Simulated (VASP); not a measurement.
# Zn8TeS7 (P3m1) in VASP: single point with PBE

Aim: the single point of Zn8TeS7 with PBE.

Everything below comes from runs of VASP 6.6.1. Logs are shortened: lines on timing, memory, paths and dates and some standing lists are left out, and cuts for length are marked.

## 1. The cell of the first run

The structure is trigonal, space group P3m1 (No. 156). The conventional cell has a = 3.805 Å, b = 3.805 Å, c = 24.916 Å, α = 90.00°, β = 90.00°, γ = 120.00°. Zn (site symmetry 3m) has 1 S at 2.26 Å and 3 Te at 2.50 Å within 3.0 Å. Zn (site symmetry 3m) has 3 S at 2.31 Å and 1 Te at 2.57 Å within 3.1 Å. Zn (site symmetry 3m) has 4 S at 2.30 to 2.31 Å within 3.0 Å. Zn (site symmetry 3m) has 4 S at 2.30 to 2.32 Å within 3.0 Å. Zn (site symmetry 3m) has 4 S at 2.30 to 2.32 Å within 3.0 Å. Within 3.0 Å of Zn (site symmetry 3m) lie 4 S at 2.30 to 2.31 Å. Within 3.0 Å of Zn (site symmetry 3m) lie 4 S at 2.30 to 2.31 Å. Zn (site symmetry 3m) has 4 S at 2.30 to 2.31 Å within 3.0 Å.

## 2. Single point, PBE

INCAR reads:

```
SYSTEM = Zn8TeS7
  PREC = Accurate
  ENCUT = 520
  EDIFF = 1E-7
  ISMEAR = -1
  SIGMA = 0.02
  LREAL = Auto
  LASPH = .TRUE.
  NELM = 100
  ALGO = Normal
  ISIF = 2
  LWAVE = .FALSE.
  LCHARG = .TRUE.
  GGA = PE
  LELF = .TRUE.
  LVHAR = .TRUE.
  NBANDS = 86
```

KPOINTS reads:

```
regular mesh
0
G
  8 8 2
  0 0 0
```

POSCAR reads:

```
Zn8TeS7
1.0
    3.8050880673      0.0000000000      0.0000000000
   -1.9025440336      3.2953029299      0.0000000000
    0.0000000000      0.0000000000     24.9159345000
Zn S Te
8 7 1
Direct
    0.3333333333      0.6666666667      0.1391120516
    0.0000000000      0.0000000000     -0.0119885288
    0.6666666667      0.3333333333      0.6228262966
    0.6666666667      0.3333333333      0.8662926794
    0.0000000000      0.0000000000      0.7444134395
    0.3333333333      0.6666666667      0.5015078462
    0.0000000000      0.0000000000      0.3801863229
    0.6666666667      0.3333333333      0.2587677053
    0.6666666667      0.3333333333      0.3511349995
    0.6666666667      0.3333333333      0.7151061594
    0.3333333333      0.6666666667      0.2299435434
    0.0000000000      0.0000000000      0.8368692086
    0.6666666667      0.3333333333      0.9587469665
    0.3333333333      0.6666666667      0.5937977078
    0.0000000000      0.0000000000      0.4724744050
    0.0000000000      0.0000000000      0.0912101970
```

Potentials or basis: VASP PAW PBE potentials, release 64 (Zn, S, Te).

Command:

```
> cat potpaw_PBE.64/Zn/POTCAR potpaw_PBE.64/S/POTCAR potpaw_PBE.64/Te/POTCAR > POTCAR
> mpirun -np 1 vasp_std > vasp.out
```

OUTCAR:

```text
SYSTEM = Zn8TeS7
   PREC = Accurate
   ENCUT = 520
   EDIFF = 1E-7
   ISMEAR = -1
   LREAL = Auto
   LASPH = .TRUE.
   NELM = 100
   ISIF = 2
   GGA = PE

 ion  position               nearest neighbor table
   1  0.333  0.667  0.139-  11 2.26  16 2.50  16 2.50  16 2.50
   2  0.000  0.000  0.988-  13 2.31  13 2.31  13 2.31  16 2.57
   3  0.667  0.333  0.623-  10 2.30  14 2.31  14 2.31  14 2.31
   4  0.667  0.333  0.866-  13 2.30  12 2.32  12 2.32  12 2.32
   5  0.000  0.000  0.744-  12 2.30  10 2.32  10 2.32  10 2.32
   6  0.333  0.667  0.502-  14 2.30  15 2.31  15 2.31  15 2.31
[... 8 lines left out ...]
  15  0.000  0.000  0.472-   7 2.30   6 2.31   6 2.31   6 2.31
  16  0.000  0.000  0.091-   1 2.50   1 2.50   1 2.50   2 2.57

  LATTYP: Found a hexagonal cell.
 ALAT       =     3.8050880673
 C/A-ratio  =     6.5480572484

  Lattice vectors:

 A1 = (   3.8050880673,   0.0000000000,   0.0000000000)
 A2 = (  -1.9025440336,   3.2953029299,   0.0000000000)
 A3 = (   0.0000000000,   0.0000000000,  24.9159345000)

Analysis of symmetry for initial positions (statically):
=====================================================================
 Subroutine PRICEL returns:
 Original cell was already a primitive cell.

 Routine SETGRP: Setting up the symmetry group for a
 hexagonal supercell.

 Subroutine GETGRP returns: Found  6 space group operations
 (whereof  6 operations were pure point group operations)
 out of a pool of 24 trial point group operations.

The static configuration has the point symmetry C_3v.

Analysis of symmetry for dynamics (positions and initial velocities):
=====================================================================
 Subroutine PRICEL returns:
 Original cell was already a primitive cell.

 Routine SETGRP: Setting up the symmetry group for a
 hexagonal supercell.

 Subroutine GETGRP returns: Found  6 space group operations
 (whereof  6 operations were pure point group operations)
 out of a pool of 24 trial point group operations.

The dynamic configuration has the point symmetry C_3v.

 Subroutine INISYM returns: Found  6 space group operations
 (whereof  6 operations are pure point group operations),
 and found     1 'primitive' translations

----------------------------------------------------------------------------------------

                                     Primitive cell
[... 112 lines left out ...]
   ENCUT  =  520.0 eV  38.22 Ry    6.18 a.u.   7.07  7.07 46.33*2*pi/ulx,y,z
   NELM   =    100;   NELMIN=  2; NELMDL= -5     # of ELM steps
   EDIFF  = 0.1E-06   stopping-criterion for ELM
   LREAL  =      T    real-space projection
   EDIFFG = 0.1E-05   stopping-criterion for IOM
   NSW    =      0    number of steps for IOM
   IBRION =     -1    ionic relax: 0-MD 1-quasi-New 2-CG
   NFREE  =      0    steps in history (QN), initial steepest desc. (CG)
   ISIF   =      2    stress and relaxation
   ISYM   =      2    0-nonsym 1-usesym 2-fastsym
   POTIM  = 0.5000    time-step for ionic-motion
   TEBEG  =    0.0;   TEEND  =   0.0 temperature during run
   PSTRESS=    0.0 pullay stress
   NELECT =     144.0000    total number of electrons
   NUPDOWN=      -1.0000    fix difference up-down
   EMIN   =  10.00;   EMAX   =-10.00  energy-range for DOS
   EFERMI =   0.00;   METHOD = LEGACY
   ISMEAR =    -1;   SIGMA  =   0.02  broadening in eV -4-tet -1-fermi 0-gaus
   EFERMI_NEDOS =   21; number of points for ismear=-14 and -15
   IALGO  =     38    algorithm
   IMIX   =      4    mixing-type and parameters
     AMIX     =   0.40;   BMIX     =  1.00
     AMIX_MAG =   1.60;   BMIX_MAG =  1.00
  volume/ion in A,a.u.               =      19.53       131.77
  Fermi-wavevector in a.u.,A,eV,Ry     =   1.264591  2.389730 21.758289  1.599189
  Thomas-Fermi vector in A             =   2.397888
   LORBIT       =      0    0 simple, 1 ext, 2 COOP (PROOUT), +10 PAW based schemes
   GGA     = PE    functional components
[... 5 lines left out ...]
 non-spin polarized calculation
  energy-cutoff  :      520.00
  volume of cell :      312.42
 maximum number of plane-waves:      8463
   NGX = 15   NGY = 15   NGZ = 93

 number of electron     144.0000015 magnetization

 Free energy of the ion-electron system (eV)
  ---------------------------------------------------
  ext. energy  EPLUGINS =         0.00000000
  ---------------------------------------------------
  free energy    TOTEN  =       -52.05018373 eV

  energy without entropy =      -52.05017013  energy(sigma->0) =      -52.05017693

 E-fermi :   4.8313     XC(G=0):  -9.8214

 val. band max:        4.6865954835   @ k =   0.0000   0.0000   0.0000
 cond. band min:       4.9481669506   @ k =   0.0000   0.0000   0.0000
 fundamental gap:      0.2615714671
 Fermi energy:         4.8312649255

 k-point     1 :       0.0000    0.0000    0.0000
  band No.  band energies     occupation
      1     -10.7605      2.00000
      2     -10.6417      2.00000
      3     -10.5015      2.00000
      4     -10.3015      2.00000
      5     -10.1106      2.00000
      6      -9.8995      2.00000
[... 1729 lines left out ...]
     83       8.5770      0.00000
     84       8.7909      0.00000
 [bands above 84 left out]

------------------------ aborting loop because EDIFF is reached ----------------------------------------

  FORCE on cell =-STRESS in cart. coord.  units (eV):
  Direction    XX          YY          ZZ          XY          YZ          ZX
  --------------------------------------------------------------------------------------
  -------------------------------------------------------------------------------------
  Total       12.9215575     12.9215575     13.2411850      0.0000000     -0.0000000      0.0000000
  in kB       66.2656113     66.2656113     67.9047569      0.0000000     -0.0000000      0.0000000
  external PRESSURE =      66.8119932 kB  Pullay stress =       0.0000000 kB

 VOLUME and BASIS-vectors are now :
 -----------------------------------------------------------------------------
  energy-cutoff  :      520.00
  volume of cell :      312.42
      direct lattice vectors                 reciprocal lattice vectors
     3.805088067  0.000000000  0.000000000     0.262806007  0.151731119  0.000000000
    -1.902544034  3.295302930  0.000000000     0.000000000  0.303462237  0.000000000
     0.000000000  0.000000000 24.915934500     0.000000000  0.000000000  0.040134959

 POSITION                                       TOTAL-FORCE (eV/Angst)
 -----------------------------------------------------------------------------------
     -0.00000      2.19687      3.46611        -0.000000     -0.000000     -0.006866
      0.00000      0.00000     24.61723        -0.000000      0.000000      0.001740
      1.90254      1.09843     15.51830         0.000000     -0.000000     -0.003245
      1.90254      1.09843     21.58449        -0.000000      0.000000     -0.004963
      0.00000      0.00000     18.54776         0.000000      0.000000     -0.005307
     -0.00000      2.19687     12.49554        -0.000000     -0.000000     -0.001981
[... 8 lines left out ...]
      0.00000      0.00000     11.77214         0.000000     -0.000000      0.006569
      0.00000      0.00000      2.27259        -0.000000     -0.000000     -0.008512
 -----------------------------------------------------------------------------------
    total drift:                               -0.000005     -0.000004      0.000064

  FREE ENERGIE OF THE ION-ELECTRON SYSTEM (eV)
  ---------------------------------------------------
  free  energy   TOTEN  =       -52.0501837303 eV

  energy  without entropy=      -52.0501701309  energy(sigma->0) =      -52.05017693
```

OSZICAR:

```text
N       E                     dE             d eps       ncg     rms          rms(c)
DAV:   1     0.133677288557E+04    0.13368E+04   -0.63282E+04  3440   0.202E+03
DAV:   2     0.175322893691E+03   -0.11614E+04   -0.11175E+04  3440   0.500E+02
DAV:   3    -0.397244475213E+02   -0.21505E+03   -0.20758E+03  3792   0.183E+02
DAV:   4    -0.549594465127E+02   -0.15235E+02   -0.15131E+02  3948   0.494E+01
[... 11 lines left out ...]
DAV:  16    -0.520503502018E+02    0.61041E-04   -0.23112E-05  4768   0.854E-02    0.141E-01
DAV:  17    -0.520501844776E+02    0.16572E-03   -0.32693E-04  4330   0.292E-01    0.582E-02
DAV:  18    -0.520501843024E+02    0.17513E-06   -0.15770E-04  3920   0.698E-02    0.278E-02
DAV:  19    -0.520501837689E+02    0.53352E-06   -0.77393E-06  3914   0.181E-02    0.232E-02
DAV:  20    -0.520501837303E+02    0.38650E-07   -0.77744E-07  3592   0.234E-02
   1 F= -.52050184E+02 E0= -.52050177E+02  d E =-.135994E-04
```

stdout:

```text
POSCAR found type information on POSCAR ZnS Te
 POSCAR found :  3 types and      16 ions
 scaLAPACK will be used
 LDA part: xc-table for (Slater+PW92), standard interpolation
 POSCAR, INCAR and KPOINTS ok, starting setup
 FFT: planning ... GRIDC
 FFT: planning ... GRID_SOFT
 FFT: planning ... GRID
 WAVECAR not read
 entering main loop
```

Run time: 16 min. Hardware: 1 thread of Intel Xeon Platinum 8488C (Sapphire Rapids), shared host; peak memory 0.59 GiB.

What came out:

```
Free energy            : -52.0502 eV
Pressure               : 6.7 GPa
Largest force          : 0.009 eV/Å
Band gap on the k mesh : 0.26 eV, direct
```

Forces on the atoms (eV/Å):
```
Zn   0.000  0.000 -0.007
Zn   0.000  0.000  0.002
Zn   0.000  0.000 -0.003
Zn   0.000  0.000 -0.005
Zn   0.000  0.000 -0.005
Zn   0.000  0.000 -0.002
Zn   0.000  0.000 -0.002
Zn   0.000  0.000  0.001
S    0.000  0.000  0.002
S    0.000  0.000  0.004
S    0.000  0.000  0.009
S    0.000  0.000  0.002
S    0.000  0.000  0.004
S    0.000  0.000  0.003
S    0.000  0.000  0.007
Te   0.000  0.000 -0.009
```

Levels at points of the mesh, in eV from the valence-band top:
```csv
k point,band 69,band 70,band 71,band 72,band 73,band 74,band 75,band 76
"(0.00, 0.00, 0.00)",-2.11,-1.93,0.00,0.00,0.26,1.01,1.04,1.12
"(0.50, 0.00, 0.00)",-3.15,-3.06,-2.87,-1.61,1.25,1.32,1.51,1.65
"(0.00, 0.00, 0.50)",-2.11,-2.11,0.00,0.00,0.50,0.61,1.07,1.17
"(0.50, 0.00, 0.50)",-3.25,-3.05,-2.81,-1.61,1.17,1.38,1.55,1.57
```

Caveat: spin-orbit coupling is left out, which moves the levels of the heavy elements.
